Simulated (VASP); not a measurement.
# Si (P6_3/mmc) in VASP: further runs

The runs below take Si through single point, with PBE.

Everything below comes from runs of VASP 6.6.1. Logs are shortened: lines on timing, memory, paths and dates and some standing lists are left out, and cuts for length are marked.

### 1 The cell of the first run

The structure is hexagonal, space group P6_3/mmc (No. 194). Conventional cell: a = 3.909 Å, b = 3.909 Å, c = 6.308 Å, α = 90.00°, β = 90.00°, γ = 120.00°. Within 3.1 Å of Si (site symmetry 3m) lie 4 Si at 2.36 to 2.39 Å.

### 2 Single point, PBE (biaxial strain in the a-b plane: +1.5 %)

INCAR

```
  PREC = Accurate
  ENCUT = 520
  EDIFF = 1E-7
  ISMEAR = 0
  SIGMA = 0.02
  LREAL = False
  LASPH = True
  NELM = 80
  ALGO = Normal
  ISIF = 2
  LWAVE = False
  LCHARG = False
  GGA = PE
  NBANDS = 16
```

KPOINTS

```
Automatic mesh
0
Gamma
  12 12 6
```

POSCAR

```
Si
1.0
    3.9090498355      0.0000000000      0.0000000000
   -1.9545249178      3.3853364622      0.0000000000
    0.0000000000      0.0000000000      6.3077375213
Si
4
Direct
    0.3333333333      0.6666666667      0.0629309404
    0.6666666667      0.3333333333      0.5629309404
    0.3333333333      0.6666666667      0.4370690596
    0.6666666667      0.3333333333      0.9370690596
```

Potentials or basis: VASP PAW PBE potentials, release 64 (Si).

Run with:

```bash
cat potpaw_PBE.64/Si/POTCAR > POTCAR
mpirun -np 1 vasp_std > vasp.out
```

OUTCAR:

```text
PREC = Accurate
   ENCUT = 520
   EDIFF = 1E-7
   ISMEAR = 0
   LREAL = False
   LASPH = True
   NELM = 80
   ISIF = 2
   GGA = PE

 ion  position               nearest neighbor table
   1  0.333  0.667  0.063-   3 2.36   4 2.39   4 2.39   4 2.39
   2  0.667  0.333  0.563-   4 2.36   3 2.39   3 2.39   3 2.39
   3  0.333  0.667  0.437-   1 2.36   2 2.39   2 2.39   2 2.39
   4  0.667  0.333  0.937-   2 2.36   1 2.39   1 2.39   1 2.39

  LATTYP: Found a hexagonal cell.
 ALAT       =     3.9090498355
 C/A-ratio  =     1.6136242276

  Lattice vectors:

 A1 = (   3.9090498355,   0.0000000000,   0.0000000000)
 A2 = (  -1.9545249178,   3.3853364622,   0.0000000000)
 A3 = (   0.0000000000,   0.0000000000,   6.3077375213)

Analysis of symmetry for initial positions (statically):
=====================================================================
 Subroutine PRICEL returns:
 Original cell was already a primitive cell.

 Routine SETGRP: Setting up the symmetry group for a
 hexagonal supercell.

 Subroutine GETGRP returns: Found 24 space group operations
 (whereof 12 operations were pure point group operations)
 out of a pool of 24 trial point group operations.

The static configuration has the point symmetry D_3d.
 The point group associated with its full space group is D_6h.

Analysis of symmetry for dynamics (positions and initial velocities):
=====================================================================
 Subroutine PRICEL returns:
 Original cell was already a primitive cell.

 Routine SETGRP: Setting up the symmetry group for a
 hexagonal supercell.

 Subroutine GETGRP returns: Found 24 space group operations
 (whereof 12 operations were pure point group operations)
 out of a pool of 24 trial point group operations.

The dynamic configuration has the point symmetry D_3d.
 The point group associated with its full space group is D_6h.

 Subroutine INISYM returns: Found 24 space group operations
 (whereof 12 operations are pure point group operations),
 and found     1 'primitive' translations

----------------------------------------------------------------------------------------

                                     Primitive cell

  volume of cell :      83.4731

  direct lattice vectors                    reciprocal lattice vectors
     3.909049835  0.000000000  0.000000000     0.255816641  0.147695807  0.000000000
    -1.954524918  3.385336462  0.000000000     0.000000000  0.295391614  0.000000000
     0.000000000  0.000000000  6.307737521     0.000000000  0.000000000  0.158535449

  length of vectors
     3.909049835  3.909049836  6.307737521     0.295391614  0.295391614  0.158535449

  position of ions in fractional coordinates (direct lattice)
     0.333333333  0.666666667  0.062930940
     0.666666667  0.333333333  0.562930940
     0.333333333  0.666666667  0.437069060
     0.666666667  0.333333333  0.937069060

  ion indices of the primitive-cell ions
   primitive index   ion index
                 1           1
                 2           2
                 3           3
                 4           4

----------------------------------------------------------------------------------------

 KPOINTS: Automatic mesh

Automatic generation of k-mesh.
 Grid dimensions read from file:
 generate k-points for:   12   12    6

 Generating k-lattice:

  Cartesian coordinates                     Fractional coordinates (reciprocal lattice)
     0.021318053  0.012307984  0.000000000     0.083333333 -0.000000000  0.000000000
     0.000000000  0.024615968  0.000000000     0.000000000  0.083333333  0.000000000
     0.000000000  0.000000000  0.026422575     0.000000000  0.000000000  0.166666667

  Length of vectors
     0.024615968  0.024615968  0.026422575

  Shift w.r.t. Gamma in fractional coordinates (k-lattice)
     0.000000000  0.000000000  0.000000000

 Subroutine IBZKPT returns following result:
 ===========================================

 Found     76 irreducible k-points:

 Following reciprocal coordinates:
            Coordinates               Weight
  0.000000  0.000000  0.000000      1.000000
  0.083333  0.000000  0.000000      6.000000
  0.166667  0.000000  0.000000      6.000000
  0.250000  0.000000  0.000000      6.000000
  0.333333  0.000000  0.000000      6.000000
  0.416667  0.000000  0.000000      6.000000
[... 16 lines left out ...]
  0.250000  0.000000  0.166667     12.000000
  0.333333  0.000000  0.166667     12.000000
 [... further k-points ...]
   k-points           NKPTS =     76   k-points in BZ     NKDIM =     76   number of bands    NBANDS=     16
   number of dos      NEDOS =    301   number of ions     NIONS =      4
   total plane-waves  NPLWV =  43200
   dimension x,y,z NGX =    30 NGY =   30 NGZ =   48
   dimension x,y,z NGXF=    60 NGYF=   60 NGZF=   96
   ions per type =               4
   NGX,Y,Z   is equivalent  to a cutoff of  12.76, 12.76, 12.65 a.u.
   NGXF,Y,Z  is equivalent  to a cutoff of  25.52, 25.52, 25.30 a.u.
 SYSTEM =  unknown system
   PREC   = accura    normal or accurate (medium, high low for compatibility)
   ISTART =      0    job   : 0-new  1-cont  2-samecut
   ICHARG =      2    charge: 1-file 2-atom 10-const
   ISPIN  =      1    spin polarized calculation?
   LNONCOLLINEAR =      F non collinear calculations
   LSORBIT =      F    spin-orbit coupling
   LASPH  =      T    aspherical Exc in radial PAW
   ENCUT  =  520.0 eV  38.22 Ry    6.18 a.u.   7.27  7.27 11.73*2*pi/ulx,y,z
   NELM   =     80;   NELMIN=  2; NELMDL= -5     # of ELM steps
   EDIFF  = 0.1E-06   stopping-criterion for ELM
   LREAL  =      F    real-space projection
   EDIFFG = 0.1E-05   stopping-criterion for IOM
   NSW    =      0    number of steps for IOM
   IBRION =     -1    ionic relax: 0-MD 1-quasi-New 2-CG
   NFREE  =      0    steps in history (QN), initial steepest desc. (CG)
   ISIF   =      2    stress and relaxation
   ISYM   =      2    0-nonsym 1-usesym 2-fastsym
   POTIM  = 0.5000    time-step for ionic-motion
   TEBEG  =    0.0;   TEEND  =   0.0 temperature during run
   PSTRESS=    0.0 pullay stress
   NELECT =      16.0000    total number of electrons
   NUPDOWN=      -1.0000    fix difference up-down
   EMIN   =  10.00;   EMAX   =-10.00  energy-range for DOS
   EFERMI =   0.00;   METHOD = LEGACY
   ISMEAR =     0;   SIGMA  =   0.02  broadening in eV -4-tet -1-fermi 0-gaus
   EFERMI_NEDOS =   21; number of points for ismear=-14 and -15
   IALGO  =     38    algorithm
   IMIX   =      4    mixing-type and parameters
     AMIX     =   0.40;   BMIX     =  1.00
     AMIX_MAG =   1.60;   BMIX_MAG =  1.00
  volume/ion in A,a.u.               =      20.87       140.83
  Fermi-wavevector in a.u.,A,eV,Ry     =   0.943914  1.783740 12.122442  0.890974
  Thomas-Fermi vector in A             =   2.071668
   LORBIT       =      0    0 simple, 1 ext, 2 COOP (PROOUT), +10 PAW based schemes
   GGA     = PE    functional components
   LHFCALC =     F    Hartree Fock is set to
   AEXX    =    0.0000 exact exchange contribution
   IVDW    =     0    specifies the selected vdW correction
   LEPSILON=     F    determine dielectric tensor
   LRPA    =     F    only Hartree local field effects (RPA)
 non-spin polarized calculation
 Gauss-broadening in eV      SIGMA  =   0.02
  energy-cutoff  :      520.00
  volume of cell :       83.47
 maximum number of plane-waves:      2297
 NGX is ok and might be reduce to    30
   NGX = 15   NGY = 15   NGZ = 23

 number of electron      15.9999999 magnetization

 Free energy of the ion-electron system (eV)
  ---------------------------------------------------
  ext. energy  EPLUGINS =         0.00000000
  ---------------------------------------------------
  free energy    TOTEN  =       -21.62455549 eV

  energy without entropy =      -21.62455549  energy(sigma->0) =      -21.62455549

 E-fermi :   5.7612     XC(G=0):  -9.2404

 val. band max:        5.6589840640   @ k =   0.0000   0.0000   0.0000
 cond. band min:       6.0480682381   @ k =   0.5000   0.0000   0.0000
 fundamental gap:      0.3890841741
 Fermi energy:         5.7612154910

 k-point     1 :       0.0000    0.0000    0.0000
  band No.  band energies     occupation
      1      -6.2791      2.00000
      2      -3.9233      2.00000
      3      -1.4169      2.00000
      4       4.0697      2.00000
      5       4.0697      2.00000
      6       5.3500      2.00000
[... 8 lines left out ...]
     15       9.8066      0.00000
     16      11.4896      0.00000

 k-point     2 :       0.0833    0.0000    0.0000
  band No.  band energies     occupation
      1      -6.2025      2.00000
      2      -3.8446      2.00000
      3      -1.3836      2.00000
      4       3.4005      2.00000
      5       3.9133      2.00000
      6       5.0255      2.00000
[... 8 lines left out ...]
     15      10.0993      0.00000
     16      11.0345      0.00000

 k-point     3 :       0.1667    0.0000    0.0000
  band No.  band energies     occupation
      1      -5.9747      2.00000
      2      -3.6102      2.00000
      3      -1.3140      2.00000
      4       2.2866      2.00000
      5       3.5626      2.00000
      6       3.8218      2.00000
[... 8 lines left out ...]
     15      10.8758      0.00000
     16      10.9932      0.00000

 k-point     4 :       0.2500    0.0000    0.0000
  band No.  band energies     occupation
      1      -5.6037      2.00000
      2      -3.2266      2.00000
      3      -1.3351      2.00000
      4       1.3531      2.00000
      5       2.5576      2.00000
      6       3.1895      2.00000
[... 8 lines left out ...]
     15      11.6089      0.00000
     16      11.9707      0.00000
[... 324 lines left out ...]
 k-point    22 :       0.1667    0.0000    0.1667
  band No.  band energies     occupation
      1      -5.8842      2.00000
      2      -3.9646      2.00000
      3      -0.8169      2.00000
      4       2.3913      2.00000
      5       3.3804      2.00000
      6       3.6367      2.00000
[... 8 lines left out ...]
     15      10.7262      0.00000
     16      11.0490      0.00000

 k-point    23 :       0.2500    0.0000    0.1667
  band No.  band energies     occupation
      1      -5.5139      2.00000
      2      -3.5969      2.00000
      3      -0.8868      2.00000
      4       1.5197      2.00000
      5       2.2026      2.00000
      6       3.2648      2.00000
[... 8 lines left out ...]
     15      11.6358      0.00000
     16      11.8649      0.00000

 k-point    24 :       0.3333    0.0000    0.1667
  band No.  band energies     occupation
      1      -5.0214      2.00000
      2      -3.1238      2.00000
      3      -1.3162      2.00000
      4       1.0438      2.00000
      5       1.2347      2.00000
      6       2.9627      2.00000
[... 8 lines left out ...]
     15      12.5137      0.00000
     16      12.6297      0.00000

 [... further k-points ...]
[... 5 lines left out ...]
  --------------------------------------------------------------------------------------
  -------------------------------------------------------------------------------------
  Total       -1.7734165     -1.7734165      0.8317253      0.0000000     -0.0000000      0.0000000
  in kB      -34.0388336    -34.0388336     15.9640783      0.0000000     -0.0000000      0.0000000
  external PRESSURE =     -17.3711963 kB  Pullay stress =       0.0000000 kB

 VOLUME and BASIS-vectors are now :
 -----------------------------------------------------------------------------
  energy-cutoff  :      520.00
  volume of cell :       83.47
      direct lattice vectors                 reciprocal lattice vectors
     3.909049835  0.000000000  0.000000000     0.255816641  0.147695807  0.000000000
    -1.954524918  3.385336462  0.000000000     0.000000000  0.295391614  0.000000000
     0.000000000  0.000000000  6.307737521     0.000000000  0.000000000  0.158535449

 POSITION                                       TOTAL-FORCE (eV/Angst)
 -----------------------------------------------------------------------------------
     -0.00000      2.25689      0.39695         0.000000     -0.000000     -0.242426
      1.95452      1.12845      3.55082        -0.000000      0.000000     -0.242426
     -0.00000      2.25689      2.75692         0.000000     -0.000000      0.242426
      1.95452      1.12845      5.91079        -0.000000      0.000000      0.242426
 -----------------------------------------------------------------------------------
    total drift:                               -0.000000      0.000000     -0.000000

  FREE ENERGIE OF THE ION-ELECTRON SYSTEM (eV)
  ---------------------------------------------------
  free  energy   TOTEN  =       -21.6245554905 eV

  energy  without entropy=      -21.6245554905  energy(sigma->0) =      -21.62455549
```

Wall time 2 min (1 thread of Intel Xeon 8259CL, shared host); peak memory 0.23 GiB.

What came out:

| Quantity | Value |
| --- | --- |
| Free energy | -21.6246 eV |
| Pressure | -1.7 GPa |
| Largest force | 0.242 eV/Å |
| Band gap on the k mesh | 0.39 eV, indirect (least direct gap 0.68 eV) |

Forces in eV/Å, atoms in the order of the input:
```
Si   0.000  0.000 -0.242
Si   0.000  0.000 -0.242
Si   0.000  0.000  0.242
Si   0.000  0.000  0.242
```

Caveat: the cell differs from its parent crystal (biaxial strain in the a-b plane: +1.5 %).

### 3 Single point, PBE (biaxial strain in the a-b plane: +3.0 %)

INCAR

```
ALGO     = Normal         # electronic algorithm
EDIFF    = 1E-6           # SCF threshold, eV
ENCUT    = 520            # plane-wave cutoff, eV
GGA      = PE             # functional
ISIF     = 2              # what is computed and relaxed
ISMEAR   = 0              # smearing method
LASPH    = T              # aspherical terms in the spheres
LCHARG   = F              # write CHGCAR
LREAL    = F              # projectors in reciprocal space
LWAVE    = F              # write WAVECAR
NBANDS   = 16             # bands
NELM     = 80             # most SCF steps
PREC     = Accurate       # precision mode
SIGMA    = 0.02           # smearing width, eV
```

KPOINTS

```
k-points
0
Gamma
  12 12 6
```

POSCAR

```
Si
1.0
    3.9668190449      0.0000000000      0.0000000000
   -1.9834095225      3.4353660651      0.0000000000
    0.0000000000      0.0000000000      6.2504523168
Si
4
Direct
    0.3333333333      0.6666666667      0.0617269938
    0.6666666667      0.3333333333      0.5617269938
    0.3333333333      0.6666666667      0.4382730062
    0.6666666667      0.3333333333      0.9382730062
```

Potentials or basis: VASP PAW PBE potentials, release 64 (Si).

Run with:

```bash
cat potpaw_PBE.64/Si/POTCAR > POTCAR
mpirun -np 1 vasp_std > vasp.out
```

Run time: 1.8 min. Hardware: 1 thread of Intel Xeon 8259CL, shared host; peak memory 0.23 GiB.

It converged, with:

```
Free energy            : -21.5484 eV
Pressure               : -3.2 GPa
Largest force          : 0.274 eV/Å
Band gap on the k mesh : 0.34 eV, indirect (least direct gap 0.38 eV)
```

Forces in eV/Å, atoms in the order of the input:
```
Si   0.000  0.000 -0.274
Si   0.000  0.000 -0.274
Si   0.000  0.000  0.274
Si   0.000  0.000  0.274
```

Stress tensor (GPa, compression positive):
```
-6.10  0.00  0.00
 0.00 -6.10  0.00
 0.00  0.00  2.71
```

Levels at points of the mesh, in eV from the valence-band top:
```
           k point  band 5  band 6  band 7  band 8  band 9  band 10  band 11  band 12
(0.00, 0.00, 0.00)   -1.66   -0.19    0.00    0.00    0.38     1.81     1.81     2.68
(0.50, 0.00, 0.00)   -4.42   -3.04   -2.80   -1.28    0.33     2.33     3.02     3.24
(0.00, 0.00, 0.50)   -1.03   -1.03   -1.03   -1.03    1.29     1.29     2.86     2.86
(0.50, 0.00, 0.50)   -2.36   -2.36   -2.15   -2.15    0.95     0.95     1.95     1.95
```

Caveat: the cell differs from its parent crystal (biaxial strain in the a-b plane: +3.0 %). A k mesh can miss the band edges.

### 4 Single point, PBE

This run uses another cell than the first one, of 16.91 Å³/atom, 0.810 times its volume.

INCAR

```
SYSTEM = Si
PREC = Accurate ; ENCUT = 520
EDIFF = 1E-7 ; ISMEAR = 0
SIGMA = 0.01 ; LREAL = .FALSE.
LASPH = .TRUE. ; NELM = 100
ALGO = Normal ; ISIF = 2
LWAVE = .FALSE. ; LCHARG = .FALSE.
GGA = PE ; NBANDS = 16
```

KPOINTS

```
Automatic mesh
0
G
  12 12 6
  0 0 0
```

POSCAR

```
Si
1.0
    3.6077063332      0.0000000000      0.0000000000
   -1.8038531666      3.1243653339      0.0000000000
    0.0000000000      0.0000000000      5.9992573108
Si
4
Direct
    0.3333333333      0.6666666667      0.0639569820
    0.6666666667      0.3333333333      0.5639569820
    0.3333333333      0.6666666667      0.4360430180
    0.6666666667      0.3333333333      0.9360430180
```

Potentials or basis: VASP PAW PBE potentials, release 64 (Si).

Run with:

```bash
cat potpaw_PBE.64/Si/POTCAR > POTCAR
mpirun -np 1 vasp_std > vasp.out
```

OUTCAR:

```text
SYSTEM = Si
   PREC = Accurate
   ENCUT = 520
   EDIFF = 1E-7
   ISMEAR = 0
   LREAL = .FALSE.
   LASPH = .TRUE.
   NELM = 100
   ISIF = 2
   GGA = PE

 ion  position               nearest neighbor table
   1  0.333  0.667  0.064-   4 2.22   4 2.22   4 2.22   3 2.23
   2  0.667  0.333  0.564-   3 2.22   3 2.22   3 2.22   4 2.23
   3  0.333  0.667  0.436-   2 2.22   2 2.22   2 2.22   1 2.23
   4  0.667  0.333  0.936-   1 2.22   1 2.22   1 2.22   2 2.23

  LATTYP: Found a hexagonal cell.
 ALAT       =     3.6077063332
 C/A-ratio  =     1.6629006789

[... 649 lines left out ...]

 [... further k-points ...]
[... 5 lines left out ...]
  --------------------------------------------------------------------------------------
  -------------------------------------------------------------------------------------
  Total       10.5190415     10.5190415     10.5011700      0.0000000      0.0000000      0.0000000
  in kB      249.2276792    249.2276792    248.8042490      0.0000000      0.0000000      0.0000000
  external PRESSURE =     249.0865358 kB  Pullay stress =       0.0000000 kB

 VOLUME and BASIS-vectors are now :
 -----------------------------------------------------------------------------
  energy-cutoff  :      520.00
  volume of cell :       67.62
      direct lattice vectors                 reciprocal lattice vectors
     3.607706333  0.000000000  0.000000000     0.277184423  0.160032502  0.000000000
    -1.803853167  3.124365334  0.000000000     0.000000000  0.320065003  0.000000000
     0.000000000  0.000000000  5.999257311     0.000000000  0.000000000  0.166687299

 POSITION                                       TOTAL-FORCE (eV/Angst)
 -----------------------------------------------------------------------------------
     -0.00000      2.08291      0.38369        -0.000000      0.000000      0.001726
      1.80385      1.04146      3.38332         0.000000     -0.000000      0.001726
     -0.00000      2.08291      2.61593        -0.000000      0.000000     -0.001726
      1.80385      1.04146      5.61556         0.000000     -0.000000     -0.001726
 -----------------------------------------------------------------------------------
    total drift:                               -0.000000      0.000000     -0.000000

  FREE ENERGIE OF THE ION-ELECTRON SYSTEM (eV)
  ---------------------------------------------------
  free  energy   TOTEN  =       -20.7222359268 eV

  energy  without entropy=      -20.7222180719  energy(sigma->0) =      -20.72222700
```

Run time: 84 s. Hardware: 1 thread of AMD EPYC 7R13, shared host; peak memory 0.18 GiB.

Results:

```yaml
Free_energy: -20.7222 eV
Pressure: 24.9 GPa
Band_gap_on_the_k_mesh: zero (band 8 reaches 8.07 eV, above the bottom of band 9 at 8.03 eV)
```

### 5 Summary

| cell | smearing | gap on the mesh (eV) | pressure (GPa) | largest force (eV/Å) |
| --- | --- | --- | --- | --- |
| a = 3.909, b = 3.909, c = 6.308 Å, angles 90.0, 90.0, 120.0°, 4 atoms | gaussian 0.02 eV | 0.39 | -1.7 | 0.24 |
| a = 3.967, b = 3.967, c = 6.250 Å, angles 90.0, 90.0, 120.0°, 4 atoms | gaussian 0.02 eV | 0.34 | -3.2 | 0.27 |
| a = 3.608, b = 3.608, c = 5.999 Å, angles 90.0, 90.0, 120.0°, 4 atoms | gaussian 0.01 eV | none | 24.9 | - |

Alike in all rows: task single point; level PBE; potentials or basis VASP PAW PBE potentials, release 64 (Si); no spin polarisation; k mesh 12 × 12 × 6; cutoff (eV) 520.

Absolute energies hang on the potentials; compare differences alone.
